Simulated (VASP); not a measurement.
# K3BAs2 (C2/c) in VASP: single point with LDA

Aim: the single point of K3BAs2 with LDA.

All numbers are computed with VASP 6.6.1; they aren't measurements. Logs are shortened: lines on timing, memory, paths and dates and some standing lists are left out, and cuts for length are marked.

### 1 The cell of the first run

The structure is monoclinic, space group C2/c (No. 15). Conventional cell: a = 9.308 Å, b = 8.771 Å, c = 8.951 Å, α = 90.00°, β = 111.80°, γ = 90.00°. K (site symmetry 1) has 4 B at 3.00 to 4.69 Å and 6 As at 3.26 to 4.04 Å and 9 K at 3.40 to 4.57 Å within 4.7 Å. Within 4.6 Å of K (site symmetry 2) lie 3 B at 3.16 to 4.52 Å and 6 As at 3.33 to 3.71 Å and 8 K at 3.40 to 4.41 Å. Within 2.5 Å of B (site symmetry 2) lie 2 As at 1.86 Å. As (site symmetry 1) has 1 B at 1.86 Å within 2.5 Å.

### 2 Single point, LDA

File INCAR:

```
ALGO = Normal
EDIFF = 1E-6
ENCUT = 520
ISIF = 2
ISMEAR = -1
LASPH = T
LCHARG = T
LELF = T
LREAL = F
LVHAR = T
LWAVE = F
NBANDS = 52
NELM = 60
PREC = Accurate
SIGMA = 0.01
```

File KPOINTS:

```
k-points
0
Gamma
  4 4 3
```

File POSCAR:

```
K3BAs2
1.0
    4.6533920950     -4.3852700944     -0.0671010446
    4.6533920950      4.3852700944     -0.0671010446
   -3.2039295043      0.0000000000      8.3576118768
K B As
6 2 4
Direct
    0.1465279040      0.2544054597      0.9827485759
    0.2544054597      0.1465279040      0.4827485759
    0.3549692817      0.6450307183      0.7500000000
    0.6450307183      0.3549692817      0.2500000000
    0.7455945403      0.8534720960      0.5172514241
    0.8534720960      0.7455945403      0.0172514241
    0.2845624104      0.7154375896      0.2500000000
    0.7154375896      0.2845624104      0.7500000000
    0.1428974555      0.5844386575      0.3577195641
    0.4155613425      0.8571025445      0.1422804359
    0.5844386575      0.1428974555      0.8577195641
    0.8571025445      0.4155613425      0.6422804359
```

Potentials or basis: VASP PAW LDA potentials, release 64 (K_sv, B, As).

The run is started by

```sh
$ cat potpaw_LDA.64/K_sv/POTCAR potpaw_LDA.64/B/POTCAR potpaw_LDA.64/As/POTCAR > POTCAR
$ mpirun -np 1 vasp_std > vasp.out
```

OUTCAR:

```text
EDIFF = 1E-6
   ENCUT = 520
   ISIF = 2
   ISMEAR = -1
   LASPH = T
   LREAL = F
   NELM = 60
   PREC = Accurate

 ion  position               nearest neighbor table
   1  0.147  0.254  0.983-  11 3.26   4 3.40   6 3.54
   2  0.254  0.147  0.483-   9 3.26   3 3.40   5 3.54
   3  0.355  0.645  0.750-   9 3.33  10 3.33   2 3.40   6 3.40
   4  0.645  0.355  0.250-  11 3.33  12 3.33   1 3.40   5 3.40
   5  0.746  0.853  0.517-  12 3.26   4 3.40   2 3.54
   6  0.853  0.746  0.017-  10 3.26   3 3.40   1 3.54
   7  0.285  0.715  0.250-   9 1.86  10 1.86
   8  0.715  0.285  0.750-  11 1.86  12 1.86
   9  0.143  0.584  0.358-   7 1.86   2 3.26   3 3.33
  10  0.416  0.857  0.142-   7 1.86   6 3.26   3 3.33
  11  0.584  0.143  0.858-   8 1.86   1 3.26   4 3.33
  12  0.857  0.416  0.642-   8 1.86   5 3.26   4 3.33

  LATTYP: Found a base centered monoclinic cell.
 ALAT       =     9.3077517242
 B/A-ratio  =     0.9422834266
 C/A-ratio  =     0.9616381759
 COS(beta)  =    -0.3713791181

  Lattice vectors:

 A1 = (   4.6533920950,  -4.3852700944,  -0.0671010446)
 A2 = (   4.6533920950,   4.3852700944,  -0.0671010446)
 A3 = (  -3.2039295043,   0.0000000000,   8.3576118768)

Analysis of symmetry for initial positions (statically):
=====================================================================
 Subroutine PRICEL returns:
 Original cell was already a primitive cell.

 Routine SETGRP: Setting up the symmetry group for a
 base centered monoclinic supercell.

 Subroutine GETGRP returns: Found  4 space group operations
 (whereof  2 operations were pure point group operations)
 out of a pool of  4 trial point group operations.

The static configuration has the point symmetry S_2 .
 The point group associated with its full space group is C_2h.

Analysis of symmetry for dynamics (positions and initial velocities):
=====================================================================
 Subroutine PRICEL returns:
 Original cell was already a primitive cell.

 Routine SETGRP: Setting up the symmetry group for a
 base centered monoclinic supercell.

 Subroutine GETGRP returns: Found  4 space group operations
 (whereof  2 operations were pure point group operations)
 out of a pool of  4 trial point group operations.

The dynamic configuration has the point symmetry S_2 .
 The point group associated with its full space group is C_2h.

 Subroutine INISYM returns: Found  4 space group operations
 (whereof  2 operations are pure point group operations),
 and found     1 'primitive' translations

----------------------------------------------------------------------------------------

                                     Primitive cell

  volume of cell :     339.2117

  direct lattice vectors                    reciprocal lattice vectors
     4.653392095 -4.385270094 -0.067101045     0.108045766 -0.114018063  0.041419849
     4.653392095  4.385270094 -0.067101045     0.108045766  0.114018063  0.041419849
    -3.203929504  0.000000000  8.357611877     0.001734941  0.000000000  0.120316502

  length of vectors
     6.394462788  6.394462788  8.950689390     0.162448792  0.162448792  0.120329011

  position of ions in fractional coordinates (direct lattice)
     0.146527904  0.254405460  0.982748576
     0.254405460  0.146527904  0.482748576
     0.354969282  0.645030718  0.750000000
     0.645030718  0.354969282  0.250000000
     0.745594540  0.853472096  0.517251424
     0.853472096  0.745594540  0.017251424
     0.284562410  0.715437590  0.250000000
     0.715437590  0.284562410  0.750000000
     0.142897455  0.584438658  0.357719564
     0.415561342  0.857102545  0.142280436
     0.584438658  0.142897455  0.857719564
     0.857102545  0.415561342  0.642280436

  ion indices of the primitive-cell ions
   primitive index   ion index
                 1           1
                 2           2
                 3           3
                 4           4
                 5           5
                 6           6
                 7           7
                 8           8
                 9           9
                10          10
                11          11
                12          12

----------------------------------------------------------------------------------------

 KPOINTS: k-points

Automatic generation of k-mesh.
 Grid dimensions read from file:
 generate k-points for:    4    4    3

 Generating k-lattice:

  Cartesian coordinates                     Fractional coordinates (reciprocal lattice)
     0.027011442 -0.028504516  0.010354962     0.250000000  0.000000000  0.000000000
     0.027011442  0.028504516  0.010354962     0.000000000  0.250000000  0.000000000
     0.000578314  0.000000000  0.040105501     0.000000000  0.000000000  0.333333333

  Length of vectors
     0.040612198  0.040612198  0.040109670

  Shift w.r.t. Gamma in fractional coordinates (k-lattice)
     0.000000000  0.000000000  0.000000000

 Subroutine IBZKPT returns following result:
 ===========================================

 Found     17 irreducible k-points:

 Following reciprocal coordinates:
            Coordinates               Weight
  0.000000  0.000000  0.000000      1.000000
  0.250000 -0.000000  0.000000      4.000000
  0.500000 -0.000000  0.000000      2.000000
  0.250000  0.250000  0.000000      2.000000
  0.500000  0.250000  0.000000      4.000000
 -0.250000  0.250000  0.000000      2.000000
[... 9 lines left out ...]
 -0.250000  0.500000  0.333333      4.000000
 -0.250000 -0.250000  0.333333      2.000000
   k-points           NKPTS =     17   k-points in BZ     NKDIM =     17   number of bands    NBANDS=     52
   number of dos      NEDOS =    301   number of ions     NIONS =     12
   total plane-waves  NPLWV = 161280
   dimension x,y,z NGX =    48 NGY =   48 NGZ =   70
   dimension x,y,z NGXF=    96 NGYF=   96 NGZF=  140
   ions per type =               6   2   4
   NGX,Y,Z   is equivalent  to a cutoff of  12.48, 12.48, 13.00 a.u.
   NGXF,Y,Z  is equivalent  to a cutoff of  24.96, 24.96, 26.00 a.u.
 SYSTEM =  unknown system
   PREC   = accura    normal or accurate (medium, high low for compatibility)
   ISTART =      0    job   : 0-new  1-cont  2-samecut
   ICHARG =      2    charge: 1-file 2-atom 10-const
   ISPIN  =      1    spin polarized calculation?
   LNONCOLLINEAR =      F non collinear calculations
   LSORBIT =      F    spin-orbit coupling
   LASPH  =      T    aspherical Exc in radial PAW
   ENCUT  =  520.0 eV  38.22 Ry    6.18 a.u.  11.89 11.89 16.64*2*pi/ulx,y,z
   NELM   =     60;   NELMIN=  2; NELMDL= -5     # of ELM steps
   EDIFF  = 0.1E-05   stopping-criterion for ELM
   LREAL  =      F    real-space projection
   EDIFFG = 0.1E-04   stopping-criterion for IOM
   NSW    =      0    number of steps for IOM
   IBRION =     -1    ionic relax: 0-MD 1-quasi-New 2-CG
   NFREE  =      0    steps in history (QN), initial steepest desc. (CG)
   ISIF   =      2    stress and relaxation
   ISYM   =      2    0-nonsym 1-usesym 2-fastsym
   POTIM  = 0.5000    time-step for ionic-motion
   TEBEG  =    0.0;   TEEND  =   0.0 temperature during run
   PSTRESS=    0.0 pullay stress
   NELECT =      80.0000    total number of electrons
   NUPDOWN=      -1.0000    fix difference up-down
   EMIN   =  10.00;   EMAX   =-10.00  energy-range for DOS
   EFERMI =   0.00;   METHOD = LEGACY
   ISMEAR =    -1;   SIGMA  =   0.01  broadening in eV -4-tet -1-fermi 0-gaus
   EFERMI_NEDOS =   21; number of points for ismear=-14 and -15
   IALGO  =     38    algorithm
   IMIX   =      4    mixing-type and parameters
     AMIX     =   0.40;   BMIX     =  1.00
     AMIX_MAG =   1.60;   BMIX_MAG =  1.00
  volume/ion in A,a.u.               =      28.27       190.76
  Fermi-wavevector in a.u.,A,eV,Ry     =   1.011458  1.911379 13.919406  1.023047
  Thomas-Fermi vector in A             =   2.144509
   LORBIT       =      0    0 simple, 1 ext, 2 COOP (PROOUT), +10 PAW based schemes
   GGA     = CA    functional components
   LHFCALC =     F    Hartree Fock is set to
   AEXX    =    0.0000 exact exchange contribution
   IVDW    =     0    specifies the selected vdW correction
   LEPSILON=     F    determine dielectric tensor
   LRPA    =     F    only Hartree local field effects (RPA)
 non-spin polarized calculation
  energy-cutoff  :      520.00
  volume of cell :      339.21
 maximum number of plane-waves:      9174
   NGX = 23   NGY = 23   NGZ = 33

 number of electron      80.0000004 magnetization

 Free energy of the ion-electron system (eV)
  ---------------------------------------------------
  ext. energy  EPLUGINS =         0.00000000
  ---------------------------------------------------
  free energy    TOTEN  =       -47.52794013 eV

  energy without entropy =      -47.52794013  energy(sigma->0) =      -47.52794013

 E-fermi :   1.3467     XC(G=0):  -8.4395

 val. band max:        1.0865798433   @ k =   0.5000   0.5000   0.0000
 cond. band min:       2.5136558200   @ k =   0.0000   0.0000   0.0000
 fundamental gap:      1.4270759767
 Fermi energy:         1.3466659644

 k-point     1 :       0.0000    0.0000    0.0000
  band No.  band energies     occupation
      1     -28.9705      2.00000
      2     -28.9595      2.00000
      3     -28.8983      2.00000
      4     -28.8870      2.00000
      5     -28.8698      2.00000
      6     -28.8639      2.00000
[... 44 lines left out ...]
     51       5.3894      0.00000
     52       5.6816      0.00000

 k-point     2 :       0.2500   -0.0000    0.0000
  band No.  band energies     occupation
      1     -28.9678      2.00000
      2     -28.9604      2.00000
      3     -28.8967      2.00000
      4     -28.8901      2.00000
      5     -28.8696      2.00000
      6     -28.8644      2.00000
[... 817 lines left out ...]
 k-point    17 :      -0.2500   -0.2500    0.3333
  band No.  band energies     occupation
      1     -28.9669      2.00000
      2     -28.9602      2.00000
      3     -28.8956      2.00000
      4     -28.8891      2.00000
      5     -28.8699      2.00000
      6     -28.8672      2.00000
[... 44 lines left out ...]
     51       5.4562      0.00000
     52       5.5922      0.00000

------------------------ aborting loop because EDIFF is reached ----------------------------------------

  FORCE on cell =-STRESS in cart. coord.  units (eV):
  Direction    XX          YY          ZZ          XY          YZ          ZX
  --------------------------------------------------------------------------------------
  -------------------------------------------------------------------------------------
  Total        0.7552493      0.1746112      0.3482188      0.0000000      0.0000000     -0.3714909
  in kB        3.5672219      0.8247300      1.6447200      0.0000000      0.0000000     -1.7546399
  external PRESSURE =       2.0122240 kB  Pullay stress =       0.0000000 kB

 VOLUME and BASIS-vectors are now :
 -----------------------------------------------------------------------------
  energy-cutoff  :      520.00
  volume of cell :      339.21
      direct lattice vectors                 reciprocal lattice vectors
     4.653392095 -4.385270094 -0.067101045     0.108045766 -0.114018063  0.041419849
     4.653392095  4.385270094 -0.067101045     0.108045766  0.114018063  0.041419849
    -3.203929504  0.000000000  8.357611877     0.001734941  0.000000000  0.120316502

 POSITION                                       TOTAL-FORCE (eV/Angst)
 -----------------------------------------------------------------------------------
     -1.28296      0.47307      8.18653        -0.000845     -0.004265      0.000729
      0.31901     -0.47307      4.00772        -0.000845      0.004265      0.000729
      2.25044      1.27200      6.20111         0.000000      0.008465      0.000000
      3.85241     -1.27200      2.02230         0.000000     -0.008465      0.000000
      5.78385      0.47307      4.21569         0.000845     -0.004265     -0.000729
      7.38581     -0.47307      0.03688         0.000845      0.004265     -0.000729
      3.85241      1.88950      2.02230         0.000000     -0.013712      0.000000
      2.25044     -1.88950      6.20111         0.000000      0.013712      0.000000
      2.23847      1.93628      2.94088        -0.093955      0.006195      0.057600
      5.46635      1.93628      1.10373         0.093955      0.006195     -0.057600
      0.63651     -1.93628      7.11968        -0.093955     -0.006195      0.057600
      3.86438     -1.93628      5.28253         0.093955     -0.006195     -0.057600
 -----------------------------------------------------------------------------------
    total drift:                                0.000000      0.000000     -0.000000

  FREE ENERGIE OF THE ION-ELECTRON SYSTEM (eV)
  ---------------------------------------------------
  free  energy   TOTEN  =       -47.5279401312 eV

  energy  without entropy=      -47.5279401312  energy(sigma->0) =      -47.52794013
```

It took 4.5 min on 1 thread of Intel Xeon Platinum 8375C at 2.90GHz (Ice Lake), shared host; peak memory 0.46 GiB.

What came out:

| Item | Value |
| --- | --- |
| Free energy | -47.5279 eV |
| Pressure | 0.2 GPa |
| Largest force | 0.110 eV/Å |
| Band gap on the k mesh | 1.43 eV (least direct gap 1.79 eV) |

Forces in eV/Å, atoms in the order of the input:
```
K   -0.001 -0.004  0.001
K   -0.001  0.004  0.001
K    0.000  0.008  0.000
K    0.000 -0.008  0.000
K    0.001 -0.004 -0.001
K    0.001  0.004 -0.001
B    0.000 -0.014  0.000
B    0.000  0.014  0.000
As  -0.094  0.006  0.058
As   0.094  0.006 -0.058
As  -0.094 -0.006  0.058
As   0.094 -0.006 -0.058
```

Caveat: an odd mesh through Γ misses points on the zone boundary, where band edges can lie.
